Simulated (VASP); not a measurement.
# CdAg (Pm-3m) in VASP: further runs

Runs on CdAg. Level: r2SCAN. Tasks: single point.

Program: VASP 6.6.1. These are calculated values, not measurements. Logs are shortened: lines on timing, memory, paths and dates and some standing lists are left out, and cuts for length are marked.

## (1) The cell of the first run

It takes space group Pm-3m (No. 221, cubic). The conventional cell has a = 3.346 Å, b = 3.346 Å, c = 3.346 Å, α = 90.00°, β = 90.00°, γ = 90.00°. Cd (site symmetry m-3m) has 8 Ag at 2.90 Å and 6 Cd at 3.35 Å within 3.8 Å. Within 3.8 Å of Ag (site symmetry m-3m) lie 8 Cd at 2.90 Å and 6 Ag at 3.35 Å.

## (2) Single point, r2SCAN

POSCAR

```
CdAg
1.0
    3.3464351540      0.0000000000      0.0000000000
    0.0000000000      3.3464351540      0.0000000000
    0.0000000000      0.0000000000      3.3464351540
Cd Ag
1 1
Direct
    0.5000000000      0.5000000000      0.5000000000
    0.0000000000      0.0000000000      0.0000000000
```

INCAR.step1

```
SYSTEM = CdAg
PREC     = Accurate       ! precision mode
ENCUT    = 520            ! plane-wave cutoff, eV
ISMEAR   = 0              ! smearing method
SIGMA    = 0.1            ! smearing width, eV
LREAL    = .FALSE.        ! projectors in reciprocal space
LASPH    = .TRUE.         ! aspherical terms in the spheres
NELM     = 60             ! most SCF steps
NBANDS   = 18             ! bands
GGA      = PE             ! functional
ALGO     = Normal         ! electronic algorithm
EDIFF    = 1E-4           ! SCF threshold, eV
LWAVE    = .TRUE.         ! write WAVECAR
LCHARG   = .FALSE.        ! write CHGCAR
```

INCAR.step2

```
SYSTEM = CdAg
PREC     = Accurate       ! precision mode
ENCUT    = 520            ! plane-wave cutoff, eV
EDIFF    = 1E-6           ! SCF threshold, eV
ISMEAR   = 0              ! smearing method
SIGMA    = 0.1            ! smearing width, eV
LREAL    = .FALSE.        ! projectors in reciprocal space
LASPH    = .TRUE.         ! aspherical terms in the spheres
NELM     = 60             ! most SCF steps
ALGO     = Normal         ! electronic algorithm
ISIF     = 2              ! what is computed and relaxed
LWAVE    = .FALSE.        ! write WAVECAR
LCHARG   = .FALSE.        ! write CHGCAR
METAGGA  = R2SCAN         ! meta-GGA
LMIXTAU  = .TRUE.       
NBANDS   = 18             ! bands
ISTART   = 1
```

KPOINTS

```
Automatic mesh
0
G
  12 12 12
  0 0 0
```

Potentials or basis: VASP PAW PBE potentials, release 64 (Cd, Ag).

Started as:

```sh
$ cat potpaw_PBE.64/Cd/POTCAR potpaw_PBE.64/Ag/POTCAR > POTCAR
$ cp INCAR.step1 INCAR
$ mpirun -np 1 vasp_std > vasp.out
$ cp INCAR.step2 INCAR
$ mpirun -np 1 vasp_std > vasp.out
```

OUTCAR:

```text
SYSTEM = CdAg
   PREC = Accurate
   ENCUT = 520
   EDIFF = 1E-6
   ISMEAR = 0
   LREAL = .FALSE.
   LASPH = .TRUE.
   NELM = 60
   ISIF = 2
   METAGGA = R2SCAN
   ISTART = 1

 ion  position               nearest neighbor table
   1  0.500  0.500  0.500-   2 2.90   2 2.90   2 2.90   2 2.90   2 2.90   2 2.90   2 2.90   2 2.90

   2  0.000  0.000  0.000-   1 2.90   1 2.90   1 2.90   1 2.90   1 2.90   1 2.90   1 2.90   1 2.90

  LATTYP: Found a simple cubic cell.
 ALAT       =     3.3464351540

  Lattice vectors:

 A1 = (   3.3464351540,   0.0000000000,   0.0000000000)
 A2 = (   0.0000000000,   3.3464351540,   0.0000000000)
 A3 = (   0.0000000000,   0.0000000000,   3.3464351540)

Analysis of symmetry for initial positions (statically):
=====================================================================
 Subroutine PRICEL returns:
 Original cell was already a primitive cell.

 Routine SETGRP: Setting up the symmetry group for a
 simple cubic supercell.

 Subroutine GETGRP returns: Found 48 space group operations
 (whereof 48 operations were pure point group operations)
 out of a pool of 48 trial point group operations.

The static configuration has the point symmetry O_h .

Analysis of symmetry for dynamics (positions and initial velocities):
=====================================================================
 Subroutine PRICEL returns:
 Original cell was already a primitive cell.

 Routine SETGRP: Setting up the symmetry group for a
 simple cubic supercell.

 Subroutine GETGRP returns: Found 48 space group operations
 (whereof 48 operations were pure point group operations)
 out of a pool of 48 trial point group operations.

The dynamic configuration has the point symmetry O_h .

 Subroutine INISYM returns: Found 48 space group operations
 (whereof 48 operations are pure point group operations),
 and found     1 'primitive' translations

----------------------------------------------------------------------------------------

                                     Primitive cell

  volume of cell :      37.4755

  direct lattice vectors                    reciprocal lattice vectors
     3.346435154  0.000000000  0.000000000     0.298825453  0.000000000  0.000000000
     0.000000000  3.346435154  0.000000000     0.000000000  0.298825453  0.000000000
     0.000000000  0.000000000  3.346435154     0.000000000  0.000000000  0.298825453

  length of vectors
     3.346435154  3.346435154  3.346435154     0.298825453  0.298825453  0.298825453

  position of ions in fractional coordinates (direct lattice)
     0.500000000  0.500000000  0.500000000
     0.000000000  0.000000000  0.000000000

  ion indices of the primitive-cell ions
   primitive index   ion index
                 1           1
                 2           2

----------------------------------------------------------------------------------------

 KPOINTS: Automatic mesh

Automatic generation of k-mesh.
 Grid dimensions read from file:
 generate k-points for:   12   12   12

 Generating k-lattice:

  Cartesian coordinates                     Fractional coordinates (reciprocal lattice)
     0.024902121  0.000000000  0.000000000     0.083333333  0.000000000  0.000000000
     0.000000000  0.024902121  0.000000000     0.000000000  0.083333333  0.000000000
     0.000000000  0.000000000  0.024902121     0.000000000  0.000000000  0.083333333

  Length of vectors
     0.024902121  0.024902121  0.024902121

  Shift w.r.t. Gamma in fractional coordinates (k-lattice)
     0.000000000  0.000000000  0.000000000

 Subroutine IBZKPT returns following result:
 ===========================================

 Found     84 irreducible k-points:

 Following reciprocal coordinates:
            Coordinates               Weight
  0.000000  0.000000  0.000000      1.000000
  0.083333  0.000000  0.000000      6.000000
  0.166667  0.000000  0.000000      6.000000
  0.250000  0.000000  0.000000      6.000000
  0.333333  0.000000  0.000000      6.000000
  0.416667  0.000000  0.000000      6.000000
[... 16 lines left out ...]
  0.333333  0.333333  0.000000     12.000000
  0.416667  0.333333  0.000000     24.000000
 [... further k-points ...]
   k-points           NKPTS =     84   k-points in BZ     NKDIM =     84   number of bands    NBANDS=     18
   number of dos      NEDOS =    301   number of ions     NIONS =      2
   total plane-waves  NPLWV =  21952
   dimension x,y,z NGX =    28 NGY =   28 NGZ =   28
   dimension x,y,z NGXF=    56 NGYF=   56 NGZF=   56
   ions per type =               1   1
   NGX,Y,Z   is equivalent  to a cutoff of  13.91, 13.91, 13.91 a.u.
   NGXF,Y,Z  is equivalent  to a cutoff of  27.82, 27.82, 27.82 a.u.
 SYSTEM =  CdAg
   PREC   = accura    normal or accurate (medium, high low for compatibility)
   ISTART =      1    job   : 0-new  1-cont  2-samecut
   ICHARG =      0    charge: 1-file 2-atom 10-const
   ISPIN  =      1    spin polarized calculation?
   LNONCOLLINEAR =      F non collinear calculations
   LSORBIT =      F    spin-orbit coupling
   LASPH  =      T    aspherical Exc in radial PAW
   ENCUT  =  520.0 eV  38.22 Ry    6.18 a.u.   6.22  6.22  6.22*2*pi/ulx,y,z
   NELM   =     60;   NELMIN=  2; NELMDL=  0     # of ELM steps
   EDIFF  = 0.1E-05   stopping-criterion for ELM
   LREAL  =      F    real-space projection
   EDIFFG = 0.1E-04   stopping-criterion for IOM
   NSW    =      0    number of steps for IOM
   IBRION =     -1    ionic relax: 0-MD 1-quasi-New 2-CG
   NFREE  =      0    steps in history (QN), initial steepest desc. (CG)
   ISIF   =      2    stress and relaxation
   ISYM   =      2    0-nonsym 1-usesym 2-fastsym
   POTIM  = 0.5000    time-step for ionic-motion
   TEBEG  =    0.0;   TEEND  =   0.0 temperature during run
   PSTRESS=    0.0 pullay stress
   NELECT =      23.0000    total number of electrons
   NUPDOWN=      -1.0000    fix difference up-down
   EMIN   =  10.00;   EMAX   =-10.00  energy-range for DOS
   EFERMI =   0.00;   METHOD = LEGACY
   ISMEAR =     0;   SIGMA  =   0.10  broadening in eV -4-tet -1-fermi 0-gaus
   EFERMI_NEDOS =   21; number of points for ismear=-14 and -15
   IALGO  =     38    algorithm
   IMIX   =      4    mixing-type and parameters
     AMIX     =   0.40;   BMIX     =  1.00
     AMIX_MAG =   1.60;   BMIX_MAG =  1.00
  volume/ion in A,a.u.               =      18.74       126.45
  Fermi-wavevector in a.u.,A,eV,Ry     =   1.391239  2.629060 26.334696  1.935546
  Thomas-Fermi vector in A             =   2.515097
   LORBIT       =      0    0 simple, 1 ext, 2 COOP (PROOUT), +10 PAW based schemes
   METAGGA = R2SCAN    functional components
   LHFCALC =     F    Hartree Fock is set to
   AEXX    =    0.0000 exact exchange contribution
   IVDW    =     0    specifies the selected vdW correction
   LEPSILON=     F    determine dielectric tensor
   LRPA    =     F    only Hartree local field effects (RPA)
 non-spin polarized calculation
 Gauss-broadening in eV      SIGMA  =   0.10
  energy-cutoff  :      520.00
  volume of cell :       37.48
 maximum number of plane-waves:      1024
 NGX is ok and might be reduce to    28
   NGX = 13   NGY = 13   NGZ = 13

 number of electron      22.9999992 magnetization

 Free energy of the ion-electron system (eV)
  ---------------------------------------------------
  ext. energy  EPLUGINS =         0.00000000
  ---------------------------------------------------
  free energy    TOTEN  =       -41.57528758 eV

  energy without entropy =      -41.57299879  energy(sigma->0) =      -41.57414319

 E-fermi :   5.6443     XC(G=0): -12.5783

 val. band max:        5.6154137710   @ k =   0.5000   0.4167   0.2500
 cond. band min:       5.7414565171   @ k =   0.3333   0.2500   0.0000
 fundamental gap:      0.1260427461
 Fermi energy:         5.6442574831

 k-point     1 :       0.0000    0.0000    0.0000
  band No.  band energies     occupation
      1      -4.2069      2.00000
      2      -4.2069      2.00000
      3      -3.5038      2.00000
      4      -3.5038      2.00000
      5      -3.5038      2.00000
      6      -3.3170      2.00000
[... 10 lines left out ...]
     17      16.6186      0.00000
     18      23.2713      0.00000

 k-point     2 :       0.0833    0.0000    0.0000
  band No.  band energies     occupation
      1      -4.1929      2.00000
      2      -4.1706      2.00000
      3      -3.5127      2.00000
      4      -3.5127      2.00000
      5      -3.4961      2.00000
      6      -3.2062      2.00000
[... 10 lines left out ...]
     17      17.4091      0.00000
     18      22.7748      0.00000

 k-point     3 :       0.1667    0.0000    0.0000
  band No.  band energies     occupation
      1      -4.1543      2.00000
      2      -4.0748      2.00000
      3      -3.5369      2.00000
      4      -3.5369      2.00000
      5      -3.4751      2.00000
      6      -2.8734      2.00000
[... 10 lines left out ...]
     17      19.5314      0.00000
     18      21.7717      0.00000

 k-point     4 :       0.2500    0.0000    0.0000
  band No.  band energies     occupation
      1      -4.1002      2.00000
      2      -3.9489      2.00000
      3      -3.5697      2.00000
      4      -3.5697      2.00000
      5      -3.4459      2.00000
      6      -2.3284      2.00000
[... 10 lines left out ...]
     17      20.7507      0.00000
     18      21.4973      0.00000

 k-point     5 :       0.3333    0.0000    0.0000
  band No.  band energies     occupation
      1      -4.0445      2.00000
      2      -3.8260      2.00000
      3      -3.6023      2.00000
      4      -3.6023      2.00000
      5      -3.4162      2.00000
      6      -1.6161      2.00000
[... 10 lines left out ...]
     17      19.8608      0.00000
     18      19.8608      0.00000

 k-point     6 :       0.4167    0.0000    0.0000
  band No.  band energies     occupation
      1      -4.0026      2.00000
      2      -3.7370      2.00000
      3      -3.6260      2.00000
      4      -3.6260      2.00000
      5      -3.3941      2.00000
      6      -0.8846      2.00000
[... 307 lines left out ...]
 k-point    21 :       0.4167    0.2500    0.0000
  band No.  band energies     occupation
      1      -3.9578      2.00000
      2      -3.9410      2.00000
      3      -3.7130      2.00000
      4      -3.5960      2.00000
      5      -3.4807      2.00000
      6      -0.4547      2.00000
[... 10 lines left out ...]
     17      18.7533      0.00000
     18      18.7594      0.00000

 k-point    22 :       0.5000    0.2500    0.0000
  band No.  band energies     occupation
      1      -3.9766      2.00000
      2      -3.9357      2.00000
      3      -3.7214      2.00000
      4      -3.6087      2.00000
      5      -3.4466      2.00000
      6      -0.3385      2.00000
[... 10 lines left out ...]
     17      17.6893      0.00000
     18      18.3145      0.00000

 k-point    23 :       0.3333    0.3333    0.0000
  band No.  band energies     occupation
      1      -4.0139      2.00000
      2      -3.9495      2.00000
      3      -3.7286      2.00000
      4      -3.6353      2.00000
      5      -3.4311      2.00000
      6      -0.5855      2.00000
[... 10 lines left out ...]
     17      19.0732      0.00000
     18      19.8717      0.00000

 k-point    24 :       0.4167    0.3333    0.0000
  band No.  band energies     occupation
      1      -4.0908      2.00000
      2      -3.9445      2.00000
      3      -3.7554      2.00000
      4      -3.6895      2.00000
      5      -3.3264      2.00000
      6      -0.4941      2.00000
[... 10 lines left out ...]
     17      18.5441      0.00000
     18      18.9995      0.00000

 [... further k-points ...]

------------------------ aborting loop because EDIFF is reached ----------------------------------------

  FORCE on cell =-STRESS in cart. coord.  units (eV):
  Direction    XX          YY          ZZ          XY          YZ          ZX
  --------------------------------------------------------------------------------------
  -------------------------------------------------------------------------------------
  Total        0.0987489      0.0987489      0.0987489      0.0000000      0.0000000     -0.0000000
  in kB        4.2217782      4.2217782      4.2217782      0.0000000      0.0000000     -0.0000000
  external PRESSURE =       4.2217782 kB  Pullay stress =       0.0000000 kB

 VOLUME and BASIS-vectors are now :
 -----------------------------------------------------------------------------
  energy-cutoff  :      520.00
  volume of cell :       37.48
      direct lattice vectors                 reciprocal lattice vectors
     3.346435154  0.000000000  0.000000000     0.298825453  0.000000000  0.000000000
     0.000000000  3.346435154  0.000000000     0.000000000  0.298825453  0.000000000
     0.000000000  0.000000000  3.346435154     0.000000000  0.000000000  0.298825453

 POSITION                                       TOTAL-FORCE (eV/Angst)
 -----------------------------------------------------------------------------------
      1.67322      1.67322      1.67322         0.000000      0.000000      0.000000
      0.00000      0.00000      0.00000         0.000000      0.000000      0.000000
 -----------------------------------------------------------------------------------
    total drift:                               -0.000000      0.000000      0.000000

  FREE ENERGIE OF THE ION-ELECTRON SYSTEM (eV)
  ---------------------------------------------------
  free  energy   TOTEN  =       -41.5752875841 eV

  energy  without entropy=      -41.5729987876  energy(sigma->0) =      -41.57414319
```

Run time: 2 min. Hardware: 1 thread of Intel Xeon Platinum 8488C (Sapphire Rapids), shared host; peak memory 0.2 GiB.

Results:

- Free energy: -41.5753 eV
- Pressure: 0.4 GPa
- Band gap on the k mesh: zero (an odd number of electrons rules out a gap without spin polarisation)

Levels at points of the mesh, in eV from the Fermi level:
| k point | band 10 | band 11 | band 12 | band 13 | band 14 | band 15 |
| --- | --- | --- | --- | --- | --- | --- |
| (0.00, 0.00, 0.00) | -4.57 | -4.57 | 5.35 | 5.35 | 5.35 | 10.01 |
| (0.50, 0.00, 0.00) | -4.78 | -4.72 | -2.99 | 10.74 | 10.74 | 11.10 |
| (0.50, 0.50, 0.00) | -4.32 | -1.41 | -1.41 | 1.46 | 1.94 | 11.84 |
| (0.50, 0.50, 0.50) | -4.30 | 2.67 | 4.30 | 4.30 | 4.30 | 4.41 |

Caveat: the PAW data sets were made with another functional, which shifts forces and pressure a little.

## (3) Single point, r2SCAN (19.30 Å³/atom)

This run uses another cell than the first one, of 19.30 Å³/atom.

POSCAR

```
CdAg
1.0
    3.3795703303      0.0000000000      0.0000000000
    0.0000000000      3.3795703303      0.0000000000
    0.0000000000      0.0000000000      3.3795703303
Cd Ag
1 1
Direct
    0.5000000000      0.5000000000      0.5000000000
    0.0000000000      0.0000000000      0.0000000000
```

INCAR.step1

```
SYSTEM = CdAg
  PREC = Accurate
  ENCUT = 520
  ISMEAR = 0
  SIGMA = 0.1
  LREAL = .FALSE.
  LASPH = .TRUE.
  NELM = 60
  NBANDS = 18
  GGA = PE
  ALGO = Normal
  EDIFF = 1E-4
  LWAVE = .TRUE.
  LCHARG = .FALSE.
```

INCAR.step2

```
SYSTEM = CdAg
  PREC = Accurate
  ENCUT = 520
  EDIFF = 1E-7
  ISMEAR = 0
  SIGMA = 0.1
  LREAL = .FALSE.
  LASPH = .TRUE.
  NELM = 60
  ALGO = Normal
  ISIF = 2
  LWAVE = .FALSE.
  LCHARG = .FALSE.
  METAGGA = R2SCAN
  LMIXTAU = .TRUE.
  NBANDS = 18
  ISTART = 1
```

KPOINTS is that of step 2.

Potentials or basis: VASP PAW PBE potentials, release 64 (Cd, Ag).

Started as:

```sh
$ cat potpaw_PBE.64/Cd/POTCAR potpaw_PBE.64/Ag/POTCAR > POTCAR
$ cp INCAR.step1 INCAR
$ mpirun -np 1 vasp_std > vasp.out
$ cp INCAR.step2 INCAR
$ mpirun -np 1 vasp_std > vasp.out
```

Run time: 2 min. Hardware: 1 thread of Intel Xeon Platinum 8488C (Sapphire Rapids), shared host; peak memory 0.21 GiB.

Results (log left out):

```
Free energy            : -41.5697 eV
Pressure               : -2.0 GPa
Band gap on the k mesh : zero (an odd number of electrons rules out a gap without spin polarisation)
```

Levels at points of the mesh, in eV from the Fermi level:
| k point | band 8 | band 9 | band 10 | band 11 | band 12 | band 13 | band 14 | band 15 | band 16 | band 17 |
| --- | --- | --- | --- | --- | --- | --- | --- | --- | --- | --- |
| (0.00, 0.00, 0.00) | -5.37 | -4.52 | -4.52 | -4.52 | 5.27 | 5.27 | 5.27 | 9.62 | 10.75 | 10.75 |
| (0.50, 0.00, 0.00) | -5.12 | -5.12 | -4.70 | -4.66 | -2.96 | 10.48 | 10.48 | 10.87 | 10.87 | 11.51 |
| (0.50, 0.50, 0.00) | -4.63 | -4.63 | -4.28 | -1.32 | -1.32 | 1.31 | 1.83 | 11.58 | 12.23 | 12.23 |
| (0.50, 0.50, 0.50) | -5.87 | -4.26 | -4.26 | 2.51 | 4.22 | 4.22 | 4.22 | 4.30 | 4.30 | 4.30 |

Caveat: the PAW data sets were made with another functional, which shifts forces and pressure a little.

## (4) Single point, r2SCAN (19.86 Å³/atom)

This run uses another cell than the first one, of 19.86 Å³/atom.

POSCAR

```
CdAg
1.0
    3.4120681924      0.0000000000      0.0000000000
    0.0000000000      3.4120681924      0.0000000000
    0.0000000000      0.0000000000      3.4120681924
Cd Ag
1 1
Direct
    0.5000000000      0.5000000000      0.5000000000
    0.0000000000      0.0000000000      0.0000000000
```

INCAR.step1

```
  PREC = Accurate
  ENCUT = 520
  ISMEAR = 0
  SIGMA = 0.1
  LREAL = F
  LASPH = T
  NELM = 60
  NBANDS = 18
  GGA = PE
  ALGO = Normal
  EDIFF = 1E-4
  LWAVE = T
  LCHARG = F
```

INCAR.step2

```
  PREC = Accurate
  ENCUT = 520
  EDIFF = 1E-6
  ISMEAR = 0
  SIGMA = 0.1
  LREAL = F
  LASPH = T
  NELM = 60
  ALGO = Normal
  ISIF = 2
  LWAVE = F
  LCHARG = F
  METAGGA = R2SCAN
  LMIXTAU = T
  NBANDS = 18
  ISTART = 1
```

KPOINTS

```
regular mesh
0
Gamma
  12 12 12
```

Started as:

```sh
$ cat potpaw_PBE.64/Cd/POTCAR potpaw_PBE.64/Ag/POTCAR > POTCAR
$ cp INCAR.step1 INCAR
$ mpirun -np 1 vasp_std > vasp.out
$ cp INCAR.step2 INCAR
$ mpirun -np 1 vasp_std > vasp.out
```

Run time: 1.9 min. Hardware: 1 thread of Intel Xeon Platinum 8488C (Sapphire Rapids), shared host; peak memory 0.21 GiB.

Results (log left out):

| Item | Value |
| --- | --- |
| Free energy | -41.5487 eV |
| Pressure | -4.0 GPa |
| Band gap on the k mesh | zero (an odd number of electrons rules out a gap without spin polarisation) |

Levels at points of the mesh, in eV from the Fermi level:
```csv
k point,band 9,band 10,band 11,band 12,band 13,band 14,band 15,band 16
"(0.00, 0.00, 0.00)",-4.48,-4.48,-4.48,5.19,5.19,5.19,9.24,10.55
"(0.50, 0.00, 0.00)",-5.04,-4.62,-4.60,-2.94,10.23,10.23,10.66,10.66
"(0.50, 0.50, 0.00)",-4.59,-4.24,-1.24,-1.24,1.16,1.72,11.33,12.09
"(0.50, 0.50, 0.50)",-4.22,-4.22,2.35,4.16,4.16,4.16,4.20,4.20
```

Caveat: the cell stands under tension; the PAW data sets were made with another functional, which shifts forces and pressure a little.

## (5) Overview

```csv
cell,gap on the mesh (eV),pressure (GPa)
"a = 3.346 Å, 2 atoms",none,0.4
"a = 3.380 Å, 2 atoms",none,-2.0
"a = 3.412 Å, 2 atoms",none,-4.0
```

Alike in all rows: task single point; level r2SCAN; potentials or basis VASP PAW PBE potentials, release 64 (Cd, Ag); no spin polarisation; k mesh 12 × 12 × 12; cutoff (eV) 520; smearing gaussian 0.1 eV.

Caveats: the PAW data sets were made with another functional, which shifts forces and pressure a little; the cell stands under tension (at least some runs).

Absolute energies hang on the potentials; compare differences alone.
